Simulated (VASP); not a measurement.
# LaS (Fm-3m) in VASP: further runs

The runs below take LaS through single point, with PBEsol.

All numbers are computed with VASP 6.6.1; they aren't measurements. Logs are shortened: lines on timing, memory, paths and dates and some standing lists are left out, and cuts for length are marked.

### Step 1. The cell of the first run

Symmetry: Fm-3m, No. 225, cubic system. Conventional cell: a = 5.734 Å, b = 5.734 Å, c = 5.734 Å, α = 90.00°, β = 90.00°, γ = 90.00°. Within 3.8 Å of La (site symmetry m-3m) lie 6 S at 2.87 Å. S (site symmetry m-3m) has 6 La at 2.87 Å within 3.8 Å.

### Step 2. Single point, PBEsol

File INCAR:

```
ALGO = Normal
EDIFF = 1E-7
ENCUT = 520
GGA = PS
ISIF = 2
ISMEAR = 1
LASPH = True
LCHARG = True
LELF = True
LREAL = False
LVHAR = True
LWAVE = False
NBANDS = 16
NELM = 60
PREC = Accurate
SIGMA = 0.1
```

File KPOINTS:

```
k-points
0
Gamma
  9 9 9
```

File POSCAR:

```
LaS
1.0
    0.0000000000      2.8672485402      2.8672485402
    2.8672485402      0.0000000000      2.8672485402
    2.8672485402      2.8672485402      0.0000000000
La S
1 1
Direct
    0.0000000000      0.0000000000      0.0000000000
    0.5000000000      0.5000000000      0.5000000000
```

Potentials or basis: VASP PAW PBE potentials, release 64 (La, S).

Run with:

```console
> cat potpaw_PBE.64/La/POTCAR potpaw_PBE.64/S/POTCAR > POTCAR
> mpirun -np 1 vasp_std > vasp.out
```

OUTCAR:

```text
EDIFF = 1E-7
   ENCUT = 520
   GGA = PS
   ISIF = 2
   ISMEAR = 1
   LASPH = True
   LREAL = False
   NELM = 60
   PREC = Accurate

 ion  position               nearest neighbor table
   1  0.000  0.000  0.000-   2 2.87   2 2.87   2 2.87   2 2.87   2 2.87   2 2.87
   2  0.500  0.500  0.500-   1 2.87   1 2.87   1 2.87   1 2.87   1 2.87   1 2.87

  LATTYP: Found a face centered cubic cell.
 ALAT       =     5.7344970804

  Lattice vectors:

 A1 = (   0.0000000000,   2.8672485402,   2.8672485402)
 A2 = (   2.8672485402,   0.0000000000,   2.8672485402)
 A3 = (   2.8672485402,   2.8672485402,   0.0000000000)

Analysis of symmetry for initial positions (statically):
=====================================================================
 Subroutine PRICEL returns:
 Original cell was already a primitive cell.

 Routine SETGRP: Setting up the symmetry group for a
 face centered cubic supercell.

 Subroutine GETGRP returns: Found 48 space group operations
 (whereof 48 operations were pure point group operations)
 out of a pool of 48 trial point group operations.

The static configuration has the point symmetry O_h .

Analysis of symmetry for dynamics (positions and initial velocities):
=====================================================================
 Subroutine PRICEL returns:
 Original cell was already a primitive cell.

 Routine SETGRP: Setting up the symmetry group for a
 face centered cubic supercell.

 Subroutine GETGRP returns: Found 48 space group operations
 (whereof 48 operations were pure point group operations)
 out of a pool of 48 trial point group operations.

The dynamic configuration has the point symmetry O_h .

 Subroutine INISYM returns: Found 48 space group operations
 (whereof 48 operations are pure point group operations),
 and found     1 'primitive' translations

----------------------------------------------------------------------------------------

                                     Primitive cell

  volume of cell :      47.1440

  direct lattice vectors                    reciprocal lattice vectors
     0.000000000  2.867248540  2.867248540    -0.174383208  0.174383208  0.174383208
     2.867248540  0.000000000  2.867248540     0.174383208 -0.174383208  0.174383208
     2.867248540  2.867248540  0.000000000     0.174383208  0.174383208 -0.174383208

  length of vectors
     4.054901772  4.054901772  4.054901772     0.302040577  0.302040577  0.302040577

  position of ions in fractional coordinates (direct lattice)
     0.000000000  0.000000000  0.000000000
     0.500000000  0.500000000  0.500000000

  ion indices of the primitive-cell ions
   primitive index   ion index
                 1           1
                 2           2

----------------------------------------------------------------------------------------

 KPOINTS: k-points

Automatic generation of k-mesh.
 Grid dimensions read from file:
 generate k-points for:    9    9    9

 Generating k-lattice:

  Cartesian coordinates                     Fractional coordinates (reciprocal lattice)
    -0.019375912  0.019375912  0.019375912     0.111111111  0.000000000  0.000000000
     0.019375912 -0.019375912  0.019375912     0.000000000  0.111111111  0.000000000
     0.019375912  0.019375912 -0.019375912     0.000000000  0.000000000  0.111111111

  Length of vectors
     0.033560064  0.033560064  0.033560064

  Shift w.r.t. Gamma in fractional coordinates (k-lattice)
     0.000000000  0.000000000  0.000000000

 Subroutine IBZKPT returns following result:
 ===========================================

 Found     35 irreducible k-points:

 Following reciprocal coordinates:
            Coordinates               Weight
  0.000000  0.000000  0.000000      1.000000
  0.111111  0.000000  0.000000      8.000000
  0.222222  0.000000  0.000000      8.000000
  0.333333  0.000000  0.000000      8.000000
  0.444444  0.000000  0.000000      8.000000
  0.111111  0.111111  0.000000      6.000000
[... 16 lines left out ...]
 -0.333333  0.333333  0.000000     12.000000
  0.444444  0.444444  0.000000      6.000000
 [... further k-points ...]
   k-points           NKPTS =     35   k-points in BZ     NKDIM =     35   number of bands    NBANDS=     16
   number of dos      NEDOS =    301   number of ions     NIONS =      2
   total plane-waves  NPLWV =  27000
   dimension x,y,z NGX =    30 NGY =   30 NGZ =   30
   dimension x,y,z NGXF=    60 NGYF=   60 NGZF=   60
   ions per type =               1   1
   NGX,Y,Z   is equivalent  to a cutoff of  12.30, 12.30, 12.30 a.u.
   NGXF,Y,Z  is equivalent  to a cutoff of  24.60, 24.60, 24.60 a.u.
 SYSTEM =  unknown system
   PREC   = accura    normal or accurate (medium, high low for compatibility)
   ISTART =      0    job   : 0-new  1-cont  2-samecut
   ICHARG =      2    charge: 1-file 2-atom 10-const
   ISPIN  =      1    spin polarized calculation?
   LNONCOLLINEAR =      F non collinear calculations
   LSORBIT =      F    spin-orbit coupling
   LASPH  =      T    aspherical Exc in radial PAW
   ENCUT  =  520.0 eV  38.22 Ry    6.18 a.u.   7.54  7.54  7.54*2*pi/ulx,y,z
   NELM   =     60;   NELMIN=  2; NELMDL= -5     # of ELM steps
   EDIFF  = 0.1E-06   stopping-criterion for ELM
   LREAL  =      F    real-space projection
   EDIFFG = 0.1E-05   stopping-criterion for IOM
   NSW    =      0    number of steps for IOM
   IBRION =     -1    ionic relax: 0-MD 1-quasi-New 2-CG
   NFREE  =      0    steps in history (QN), initial steepest desc. (CG)
   ISIF   =      2    stress and relaxation
   ISYM   =      2    0-nonsym 1-usesym 2-fastsym
   POTIM  = 0.5000    time-step for ionic-motion
   TEBEG  =    0.0;   TEEND  =   0.0 temperature during run
   PSTRESS=    0.0 pullay stress
   NELECT =      17.0000    total number of electrons
   NUPDOWN=      -1.0000    fix difference up-down
   EMIN   =  10.00;   EMAX   =-10.00  energy-range for DOS
   EFERMI =   0.00;   METHOD = LEGACY
   ISMEAR =     1;   SIGMA  =   0.10  broadening in eV -4-tet -1-fermi 0-gaus
   EFERMI_NEDOS =   21; number of points for ismear=-14 and -15
   IALGO  =     38    algorithm
   IMIX   =      4    mixing-type and parameters
     AMIX     =   0.40;   BMIX     =  1.00
     AMIX_MAG =   1.60;   BMIX_MAG =  1.00
  volume/ion in A,a.u.               =      23.57       159.07
  Fermi-wavevector in a.u.,A,eV,Ry     =   1.165241  2.201986 18.473812  1.357787
  Thomas-Fermi vector in A             =   2.301769
   LORBIT       =      0    0 simple, 1 ext, 2 COOP (PROOUT), +10 PAW based schemes
   GGA     = PS    functional components
   LHFCALC =     F    Hartree Fock is set to
   AEXX    =    0.0000 exact exchange contribution
   IVDW    =     0    specifies the selected vdW correction
   LEPSILON=     F    determine dielectric tensor
   LRPA    =     F    only Hartree local field effects (RPA)
 non-spin polarized calculation
 Methfessel and Paxton  Order N= 1 SIGMA  =   0.10
  energy-cutoff  :      520.00
  volume of cell :       47.14
 maximum number of plane-waves:      1299
 NGX is ok and might be reduce to    30
   NGX = 15   NGY = 15   NGZ = 15

 number of electron      17.0000002 magnetization

 Free energy of the ion-electron system (eV)
  ---------------------------------------------------
  ext. energy  EPLUGINS =         0.00000000
  ---------------------------------------------------
  free energy    TOTEN  =       -14.18982055 eV

  energy without entropy =      -14.18890094  energy(sigma->0) =      -14.18951401

 E-fermi :   9.3477     XC(G=0): -10.5192

 val. band max:        9.2968290251   @ k =   0.4444   0.2222   0.1111
 cond. band min:       9.3907178721   @ k =  -0.1111   0.1111   0.0000
 fundamental gap:      0.0938888470
 Fermi energy:         9.3476954309

 k-point     1 :       0.0000    0.0000    0.0000
  band No.  band energies     occupation
      1     -23.4234      2.00000
      2      -6.9143      2.00000
      3      -6.9143      2.00000
      4      -6.9143      2.00000
      5      -4.5585      2.00000
      6       6.1647      2.00000
[... 8 lines left out ...]
     15      11.2963     -0.00000
     16      11.8387      0.00000

 k-point     2 :       0.1111    0.0000    0.0000
  band No.  band energies     occupation
      1     -23.4113      2.00000
      2      -7.1910      2.00000
      3      -6.9226      2.00000
      4      -6.9226      2.00000
      5      -4.2524      2.00000
      6       5.7244      2.00000
[... 8 lines left out ...]
     15      11.7932      0.00000
     16      11.8411      0.00000

 k-point     3 :       0.2222    0.0000    0.0000
  band No.  band energies     occupation
      1     -23.3802      2.00000
      2      -7.7192      2.00000
      3      -6.9433      2.00000
      4      -6.9433      2.00000
      5      -3.6442      2.00000
      6       4.8374      2.00000
[... 8 lines left out ...]
     15      11.8465      0.00000
     16      11.9975      0.00000

 k-point     4 :       0.3333    0.0000    0.0000
  band No.  band energies     occupation
      1     -23.3444      2.00000
      2      -8.1793      2.00000
      3      -6.9665      2.00000
      4      -6.9665      2.00000
      5      -3.0794      2.00000
      6       4.0222      2.00000
[... 8 lines left out ...]
     15      11.8529      0.00000
     16      12.2932      0.00000
[... 324 lines left out ...]
 k-point    22 :      -0.4444    0.3333    0.0000
  band No.  band energies     occupation
      1     -23.2906      2.00000
      2      -7.8504      2.00000
      3      -7.5092      2.00000
      4      -7.1750      2.00000
      5      -3.8585      2.00000
      6       5.0668      2.00000
[... 8 lines left out ...]
     15      11.7869      0.00000
     16      12.1248      0.00000

 k-point    23 :      -0.3333    0.3333    0.0000
  band No.  band energies     occupation
      1     -23.2935      2.00000
      2      -7.9553      2.00000
      3      -7.5516      2.00000
      4      -7.1025      2.00000
      5      -3.5074      2.00000
      6       4.4661      2.00000
[... 8 lines left out ...]
     15      11.7717      0.00000
     16      12.1837      0.00000

 k-point    24 :       0.4444    0.4444    0.0000
  band No.  band energies     occupation
      1     -23.2907      2.00000
      2      -7.8028      2.00000
      3      -7.2534      2.00000
      4      -7.2534      2.00000
      5      -4.4100      2.00000
      6       5.7245      2.00000
[... 8 lines left out ...]
     15      12.0388      0.00000
     16      12.1359      0.00000

 [... further k-points ...]
[... 5 lines left out ...]
  --------------------------------------------------------------------------------------
  -------------------------------------------------------------------------------------
  Total        1.0160606      1.0160606      1.0160606      0.0000000     -0.0000000      0.0000000
  in kB       34.5306053     34.5306053     34.5306053      0.0000000     -0.0000000      0.0000000
  external PRESSURE =      34.5306053 kB  Pullay stress =       0.0000000 kB

 VOLUME and BASIS-vectors are now :
 -----------------------------------------------------------------------------
  energy-cutoff  :      520.00
  volume of cell :       47.14
      direct lattice vectors                 reciprocal lattice vectors
     0.000000000  2.867248540  2.867248540    -0.174383208  0.174383208  0.174383208
     2.867248540  0.000000000  2.867248540     0.174383208 -0.174383208  0.174383208
     2.867248540  2.867248540  0.000000000     0.174383208  0.174383208 -0.174383208

 POSITION                                       TOTAL-FORCE (eV/Angst)
 -----------------------------------------------------------------------------------
      0.00000      0.00000      0.00000         0.000000     -0.000000     -0.000000
      2.86725      2.86725      2.86725         0.000000      0.000000      0.000000
 -----------------------------------------------------------------------------------
    total drift:                               -0.000000      0.000000      0.000000

  FREE ENERGIE OF THE ION-ELECTRON SYSTEM (eV)
  ---------------------------------------------------
  free  energy   TOTEN  =       -14.1898205467 eV

  energy  without entropy=      -14.1889009406  energy(sigma->0) =      -14.18951401
```

It took 84 s on 1 thread of Intel Xeon 8259CL, shared host; peak memory 0.19 GiB.

Results:

```yaml
Free_energy: -14.1898 eV
Pressure: 3.5 GPa
Band_gap_on_the_k_mesh: zero (an odd number of electrons rules out a gap without spin polarisation)
```

Caveat: the cell stands under pressure; the PAW data sets were made with another functional, which shifts forces and pressure a little; spin-orbit coupling is left out, which moves the levels of the heavy elements.

### Step 3. Single point, PBEsol

This run uses another cell than the first one, of 24.32 Å³/atom.

File INCAR:

```
PREC = Accurate
ENCUT = 520
EDIFF = 1E-7
ISMEAR = 1
SIGMA = 0.1
LREAL = False
LASPH = True
NELM = 100
ALGO = Normal
ISIF = 2
LWAVE = False
LCHARG = True
GGA = PS
LELF = True
LVHAR = True
NBANDS = 16
```

File KPOINTS:

```
regular mesh
0
Gamma
  9 9 9
```

File POSCAR:

```
LaS
1.0
    0.0000000000      2.8974323219      2.8974323219
    2.8974323219      0.0000000000      2.8974323219
    2.8974323219      2.8974323219      0.0000000000
La S
1 1
Direct
    0.0000000000      0.0000000000      0.0000000000
    0.5000000000      0.5000000000      0.5000000000
```

Potentials or basis: VASP PAW PBE potentials, release 64 (La, S).

Run with:

```console
> cat potpaw_PBE.64/La/POTCAR potpaw_PBE.64/S/POTCAR > POTCAR
> mpirun -np 1 vasp_std > vasp.out
```

It took 77 s on 1 thread of Intel Xeon 8259CL, shared host; peak memory 0.2 GiB.

It converged, with:

- Free energy: -14.2077 eV
- Pressure: 0.4 GPa
- Band gap on the k mesh: zero (an odd number of electrons rules out a gap without spin polarisation)

Levels at points of the mesh, in eV from the Fermi level:
| k point | band 5 | band 6 | band 7 | band 8 | band 9 | band 10 | band 11 | band 12 |
| --- | --- | --- | --- | --- | --- | --- | --- | --- |
| (0.00, 0.00, 0.00) | -13.88 | -3.20 | -3.20 | -3.20 | 0.19 | 0.19 | 0.19 | 1.21 |

Caveat: the PAW data sets were made with another functional, which shifts forces and pressure a little; spin-orbit coupling is left out, which moves the levels of the heavy elements.
